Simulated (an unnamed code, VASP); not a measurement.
# InAs in two plane-wave programs, part 2 of 2

One calculation is typed for both programs; each brings its own data sets. How far apart do they land? The cell is taken from a series of runs on this material, whose earlier steps may have relaxed, scaled, displaced or heated it; both programs get it as it stands.

VASP 6.6.1 and the unnamed code.

So far: Starting point; VASP: zone-centre phonons, PBEsol.

### 3. The unnamed code: zone-centre phonons, PBEsol

Level of this step: the unnamed code beside VASP: Kohn-Sham DFT, plane waves, PBEsol (unnamed code).

The unnamed code runs on its PAW soft_1 files.

The same cell, functional, mesh and smearing now go to the unnamed code, which takes its cutoff from its data sets.

The input, input.yaml:

```yaml
crystal:
  lattice:
    - [0.0, 3.0736757229, 3.0736757229]
    - [3.0736757229, 0.0, 3.0736757229]
    - [3.0736757229, 3.0736757229, 0.0]
  atoms:
    - { symbol: In, position: [0.0, 0.0, 0.0] }
    - { symbol: As, position: [0.25, 0.25, 0.25] }
kpoints:
  mp_grid: { grid: [12, 12, 12] }
hamiltonian:
  xc: pbesol
  pseudopotentials: { kind: paw, paw: { folder: soft_1 }, xc_functional: pbe }
scf:
  occupations: { method: methfessel_paxton, width: 0.2 }
output:
  eigenvalues: true
phonons:
  method: dfpt
  qmesh: [4, 4, 4]
  temperatures: { t_max: 1000, t_step: 50 }
  qpath:
    path:
      - [[0.0, 0.0, 0.0], [-0.5, -0.5, 0.0], [-0.375, -0.375, 0.25]]
      - [[-0.375, 0.0, 0.375], [0.0, 0.0, 0.0], [0.0, 0.0, 0.5], [-0.5, -0.25, 0.25], [-0.5, -0.5, 0.0]]
    npoints: 10
```

Command:

```bash
$ dft run input.yaml --threads 4 --pin off --max-ram 10240MiB --backend cpu --events-out ev --progress --plain --runs-dir out
```

Numbers of over 12 decimals in the logs are rounded to 6 here.

What it wrote:

```text
Warning: phonons: the dynamical matrix that this run interpolates holds no multipole term above the dipole-dipole one, and a site of this crystal is no centre of inversion, so its interpolated transverse optical and acoustic branches and sound speeds can stay off near Gamma, and the density of states and the thermodynamics with them. What a run solves at a wave vector of phonons.qpoints, Gamma apart, where the deck admits one, is free of this, and under fd what a larger phonons.supercell samples
Engine: dft, x86_64-unknown-linux-gnu
Pseudopotentials: kind: paw
Pseudopotential: In, paw, valence charge 13, recommended cutoff 420 eV (normal), soft_1/In.paw
Pseudopotential: As, paw, valence charge 15, recommended cutoff 420 eV (normal), soft_1/As.paw
Functional definition: PBEsol
  exchange = pbesol_x
  correlation = pbesol_c
Crystal: 2 atoms, lattice volume = 58.077 Å³
Basis set: ecut = 420 eV, 1139 PW (Γ), exchange–correlation on 60×60×60 points (8 copies of the dense FFT grid, shifted against one another)
Bands: 18, of which v1, the nominal top of the filled ones, is band 14 counted from 1 (13 counted from 0)
Symmetry: 24 space group operations
k-points: 72 of 1728 (time reversal used)
Non-local potential: In, projectors of the file, l = 0: 2, l = 1: 2, l = 2: 2, l = 3: 1
Non-local potential: As, projectors of the file, l = 0: 2, l = 1: 2, l = 2: 3, l = 3: 1
PAW form: soft (Blöchl's): semilocal exchange-correlation on the pseudo side does not see the compensation charge
PAW frozen core: In, regenerated for the run's functional, and the local potential with it (the file was generated under x = pbe(κ = 0.804, μ = 0.219515), c = pbe(β = 0.066725))
PAW frozen core: As, regenerated for the run's functional, and the local potential with it (the file was generated under x = pbe(κ = 0.804, μ = 0.219515), c = pbe(β = 0.066725))
PAW one-centre angular grid: In, 590 points (default); XC on 64 Gauss nodes
PAW one-centre angular grid: As, 590 points (default); XC on 64 Gauss nodes
Initial density: superposition of atomic densities (chi_scale 0.1, normalization cell, long waves kept (reshape's long-wave potential 0.00 eV rms))
Initial wavefunctions: pseudopotential atomic-orbital guess
Functional: x = pbesol(κ = 0.804, μ = 0.123457), c = pbesol(β = 0.046)
SCF iter   1: F=—  HF=-10338.974657 eV  |F-HF|=—  |Δ(HF+E_count)|=         —  Δρ=2.74e-2  dr2=3.47e-1  ethr=3.10e-3  ⟨swp⟩=5.2  Hψ=6503  notcnv=0
preconditioner: auto → none  [insulator: Δε(μ)=0.687 eV  Ē_g=14.473 eV  σ=0.200 eV  W_gap=0.68  n_scr=14 (ndim 8)  ℏωp=20.7 eV  f_vac=0.017  D(μ)=0.06/eV (n_scr^D=0)  ε∞_Penn≈3.0]
SCF iter   2: F=—  HF=-10338.900947 eV  |F-HF|=—  |Δ(HF+E_count)|=   7.37e-2  S|Δr|=    0.00e0  Δρ=1.23e-2  dr2=6.41e-2  ethr=1.24e-3  ⟨swp⟩=2.0  Hψ=2134  notcnv=0
SCF iter   3: F=—  HF=-10338.889319 eV  |F-HF|=—  |Δ(HF+E_count)|=   1.16e-2  S|Δr|=    0.00e0  Δρ=1.61e-3  dr2=3.48e-3  ethr=2.29e-4  ⟨swp⟩=2.0  Hψ=1868  notcnv=0
SCF iter   4: F=—  HF=-10338.888133 eV  |F-HF|=—  |Δ(HF+E_count)|=   1.19e-3  S|Δr|=    0.00e0  Δρ=5.56e-4  dr2=1.16e-4  ethr=1.24e-5  ⟨swp⟩=2.0  Hψ=2305  notcnv=0
SCF iter   5: F=—  HF=-10338.888128 eV  |F-HF|=—  |Δ(HF+E_count)|=   4.64e-6  S|Δr|=    0.00e0  Δρ=1.85e-4  dr2=7.65e-6  ethr=4.15e-7  ⟨swp⟩=2.0  Hψ=2305  notcnv=0
SCF iter   6: F=—  HF=-10338.888136 eV  |F-HF|=—  |Δ(HF+E_count)|=   8.30e-6  S|Δr|=    0.00e0  Δρ=2.17e-5  dr2=1.31e-7  ethr=2.73e-8  ⟨swp⟩=2.0  Hψ=1541  notcnv=0
SCF iter   7: F=—  HF=-10338.888138 eV  |F-HF|=—  |Δ(HF+E_count)|=   1.29e-6  S|Δr|=    0.00e0  Δρ=4.87e-6  dr2=1.28e-8  ethr=4.67e-10  ⟨swp⟩=2.0  Hψ=2305  notcnv=0
SCF iter   8: F=—  HF=-10338.888138 eV  |F-HF|=—  |Δ(HF+E_count)|=   9.73e-9  S|Δr|=    0.00e0  Δρ=1.04e-6  dr2=3.72e-10  ethr=4.56e-11  ⟨swp⟩=2.0  Hψ=2305  notcnv=0
SCF iter   9: F=—  HF=-10338.888138 eV  |F-HF|=—  |Δ(HF+E_count)|=  7.28e-11  S|Δr|=    0.00e0  Δρ=1.63e-7  dr2=1.12e-11  ethr=1.33e-12  ⟨swp⟩=2.0  Hψ=2306  notcnv=0
SCF iter  10: F=-10338.888138 eV  HF=-10338.888138 eV  |F-HF|=3.64e-12  |Δ(HF+E_count)|=  2.55e-11  S|Δr|=    0.00e0  Δρ=2.00e-8  dr2=1.46e-13  ethr=1.00e-12  ⟨swp⟩=5.5  Hψ=5101  notcnv=0
SCF 1 converged in 10 iterations: F = -10338.888138 eV  dr2 = 1.46e-13
  greatest PAW one-centre occupation: 0.999 electrons in one spin orbital (limit 2), on the As atom at site 1 (counted from 0), in its partial waves of l = 2
Initial density: read from a saved state, or passed on in memory by an earlier SCF of this step, an earlier step, the calling program or the single point that the run made first
iter 1 solved again at ethr=6.31e-8 eV; its pass at ethr=3.10e-3 eV (dr2=1.77e-5 eV) is discarded
SCF iter   1: F=—  HF=-10338.888137 eV  |F-HF|=—  |Δ(HF+E_count)|=         —  Δρ=2.53e-7  dr2=1.57e-11  ethr=6.31e-8  ⟨swp⟩=3.1  Hψ=9910  notcnv=0
[...]
SCF 3 converged in 3 iterations: F = -10338.888326 eV  dr2 = 2.58e-11
NSCF: frozen V_eff on 46 k-points
phonons: the run's symmetry doesn't show that the Born effective charges vanish, and it interpolates frequencies without the dipole-dipole term. In a polar insulator or semiconductor they then lack LO-TO splitting, and the branches near Gamma, sound speeds, density of states, thermodynamics and thermal conductivity can be off. Where the input admits it, phonons.dielectric: true or phonons.non_analytic_term supplies t [...]
NSCF: frozen V_eff on 72 k-points
NSCF: frozen V_eff on 163 k-points
DFPT response loops at q = (0, 0, 0) (fractional): preconditioner auto → Kerker (q_TF=auto, 2.416 Å⁻¹) (partly filled bands, converged f_vac=0.104); β = 1.00, the filter's whole step (`scf.mixing.beta` (0.50) is not read by the response loops under this deck's `scf.mixing.preconditioner`; to damp them name `kerker` or `kerker_dos`, under which they read `scf.mixing.beta`, and type it under 1.00, their step now; both keys bind the ground state too); Broyden in place of MSR1
NSCF: frozen V_eff on 1872 k-points
DFPT response loops at q = (0, 0, 0.25) (fractional): mixed as the last ones told, above
NSCF: frozen V_eff on 952 k-points
DFPT response loops at q = (0, 0, -0.5) (fractional): mixed as the last ones told, above
NSCF: frozen V_eff on 1020 k-points
DFPT response loops at q = (0, 0.25, 0.25) (fractional): mixed as the last ones told, above
NSCF: frozen V_eff on 3456 k-points
DFPT response loops at q = (0, 0.25, -0.5) (fractional): mixed as the last ones told, above
NSCF: frozen V_eff on 1872 k-points
DFPT response loops at q = (0, 0.25, -0.25) (fractional): mixed as the last ones told, above
NSCF: frozen V_eff on 560 k-points
DFPT response loops at q = (0, -0.5, -0.5) (fractional): mixed as the last ones told, above
NSCF: frozen V_eff on 1020 k-points
DFPT response loops at q = (0.25, -0.5, -0.25) (fractional): mixed as the last ones told, above
SCF converged after 10 iterations
Stability not checked: this state was not tested for a lower state beside it, because cold or Methfessel-Paxton smearing, or corrected tetrahedra, fill the levels in a way that the test cannot read (fill_not_monotonic; see scf.lower_state_search)
Free energy (F): -10338.888138 eV
Harris-Foulkes:  -10338.888138 eV  (|F-HF|=3.64e-12)
Internal energy: -10338.888625 eV  (E = F + TS)
E sigma→0 (E₀):  -10338.888259 eV
Entropy (-TS):   0.000487 eV (0.244 meV/atom)
Fermi energy:    6.946377 eV
Step filling:    the computed levels leave a gap of 0.0000 eV = 0.0 smearing widths at the electron count; against every level under it full and every level over it empty, smearing changes F+E_penalty+E_count by +0.188 meV and its σ→0 estimate by +0.067 meV
--- Per-component energies (eV) ---
  E_band       = -335.836483
  E_kinetic    = 315.699969
  E_local      = -3545.197640  (includes V_loc(G=0)·N_el)
  E_nonlocal   = -63.473808
  E_hartree    = 1755.332694
  E_xc         = -210.980013
  E_vxc        = -162.481256  (∫ρ·V_xc dr)
  E_paw        = -6109.460763  (= ΣΔE_a)
  E_vpaw       = -391.049311  (= ΣTr[D̂ρ^β])
  E_aug_tail   = 0.000152  (compensation charges beyond the density's cutoff)
  E_ewald      = -2482.011549
  E_core_change = 1.202334  (= ΣΔE_core)
  E_smearing   = 0.000487  (= −TS)
  E_closure    = 0.000000  (closes the sum)
  Σ components = -10338.888138   (vs F -10338.888138, Δ=0.00e0)
--- Band table (eV; the first three rows and the last of 72) ---
  k-point 0: bands = [... 10 lower, -4.6819, 6.3668, 6.9016, 6.9016, 6.9016, 10.7456, 10.7456, 10.7456]
  k-point 1: bands = [... 10 lower, -4.6151, 5.5064, 6.8169, 6.8169, 7.5346, 10.7510, 10.8729, 10.8729]
  k-point 2: bands = [... 10 lower, -4.4224, 4.3622, 6.6101, 6.6101, 7.9447, 11.0593, 11.1660, 11.1660]
  k-point 71: bands = [... 10 lower, -2.8170, 1.3669, 4.1219, 4.2101, 10.8714, 11.0970, 11.6953, 12.8634]
--- Phonons (Γ-DFPT): 2 representative perturbations + reference (Σ response iterations 6) ---
  ASR residual: 6.176e-5 → 0.000e0 eV/Å²; symmetrization residual: 1.364e-5 eV/Å²
  ASR residual per site (eV/Å²): 6.18e-5 3.51e-5
  Γ frequencies (cm⁻¹): 0.00 0.00 0.00 199.78 199.78 199.78
--- Phonons (arbitrary-q DFPT): 8 irreducible q on the 4×4×4 mesh ---
  q = [0.0000, 0.0000, 0.0000] (star 1, of the zone-centre solve; hermiticity 4.10e-6, symmetrization 3.10e-12): -0.00 -0.00 0.00 199.78 199.78 199.78
  q = [0.0000, 0.0000, 0.2500] (star 8, 2 solved perturbations on 936 of 1728 k-point pairs; hermiticity 3.86e-6, symmetrization 3.01e-12): 35.64 35.64 93.23 199.77 199.77 211.33
  q = [0.0000, 0.0000, -0.5000] (star 4, 2 solved perturbations on 476 of 1728 k-point pairs; hermiticity 3.24e-6, symmetrization 1.76e-12): 43.06 43.06 144.40 190.94 200.08 200.08
  q = [0.0000, 0.2500, 0.2500] (star 6, 4 solved perturbations in 1608 linear systems a pass and spin channel, the states on 510 of 1728 k-point pairs; hermiticity 3.64e-6, symmetrization 9.67e-13): 47.23 47.23 95.42 198.33 198.33 212.74
  q = [0.0000, 0.2500, -0.5000] (star 24, 4 solved perturbations in 5328 linear systems a pass and spin channel, the states on 1728 of 1728 k-point pairs; hermiticity 4.38e-6, symmetrization 9.06e-13): 51.46 67.36 130.96 183.96 198.76 208.92
  q = [0.0000, 0.2500, -0.2500] (star 12, 4 solved perturbations in 2892 linear systems a pass and spin channel, the states on 936 of 1728 k-point pairs; hermiticity 3.21e-6, symmetrization 1.74e-12): 49.36 67.61 116.88 186.09 198.25 211.78
  q = [0.0000, -0.5000, -0.5000] (star 3, 4 solved perturbations in 886 linear systems a pass and spin channel, the states on 280 of 1728 k-point pairs; hermiticity 4.04e-6, symmetrization 9.33e-13): 51.65 51.65 159.15 184.62 199.69 199.69
  q = [0.2500, -0.5000, -0.2500] (star 6, 4 solved perturbations in 1544 linear systems a pass and spin channel, the states on 510 of 1728 k-point pairs; hermiticity 3.65e-6, symmetrization 2.18e-12): 61.63 74.00 139.30 169.96 200.12 210.72
  sum rule: each row above includes the acoustic sum rule's correction from the zone centre's row sums; it moved no ω² by more than (0.38 cm⁻¹)²
  mesh force constants: q→R imaginary residual 1.95e-18; ASR residual 6.176e-5 → 0.000e0 eV/Å²; symmetrization residual 6.217e-15 eV/Å²
  interpolated dispersion: 62 rows × 6 modes
  density of states and harmonic sums: on the 20×20×20 q-mesh, interpolated from the force constants of a 4×4×4 supercell (no non-analytic term)
  largest difference from the sums on the solved wave vectors: F 1.27e-2 eV, S 1.67e-5 and C_V 4.01e-6 eV/K
  zero-point energy: 0.051136 eV/cell   skipped modes (ω ≤ 0): 3   left out of the sums: 6.25e-5 of the cell's modes: C_V's classical limit lies that fraction below 3 k_B per atom; for a crystal, a wire or a layer, F and S can be off by more, and a phonons.interpolated_qmesh denser along its periods is the remedy for the sampling
```

It took 3.8 min on 4 threads of Intel Xeon 6975P-C (Granite Rapids), shared host; peak memory 4 GiB.

In the SCF lines HF is the Harris–Foulkes energy and dr2 the Hartree energy of the density residual, in eV; the loop may stop once dr2 is under the threshold and the program's other checks hold. Hψ counts applications of the Hamiltonian.

### 4. Comparison

Known differences besides the potentials themselves: VASP's run holds the zone centre alone; the data sets hold 28 valence electrons in the unnamed code (on its PAW soft_1 files) and 18 in VASP; the cutoff is 420 eV in the unnamed code and 500 eV in VASP; the unnamed code makes its cores anew for this functional, VASP keeps those of its PBE data sets. Total energies have different zeros and are not compared.

The two programs side by side:

```tsv
quantity	unnamed code	VASP	difference
optical mode 1 to 3 (cm⁻¹)	199.8	200.4	-0.32 %
```

Modes are paired by rising frequency, not by their patterns, so a pair may set unlike modes beside each other; they are those without the splitting of longitudinal modes.

### 5. Summary of results

```
r.m.s. difference of the optical zone-centre modes, each program's sorted by frequency (zone-centre phonons, PBEsol) : 0.63 cm⁻¹
```

What this shows: The r.m.s. difference of the optical zone-centre modes, each program's sorted by frequency is 0.63 cm⁻¹ (zone-centre phonons, PBEsol). The data sets hold unlike numbers of valence electrons (28 in the unnamed code and 18 in VASP), so part of the differences may come from the potentials. Such differences can come from data sets, numerical settings and the points named under the comparisons, not from the functional's error against experiment.

[Lines on the potential files, build, host, timing and source positions are cut from VASP's logs without a mark.]

[Logs are printed without paths, hosts, clocks, repeated set-up lines and the standing remarks that a program may print on its own settings, such as how far it seeks lower states.]

[Hosts, paths, dates, database ids (printed as entryN), source tags and the programs' standing remarks are cut or masked in the printed files.]

[VASP runs that did not converge can be left out without a line of their own.]
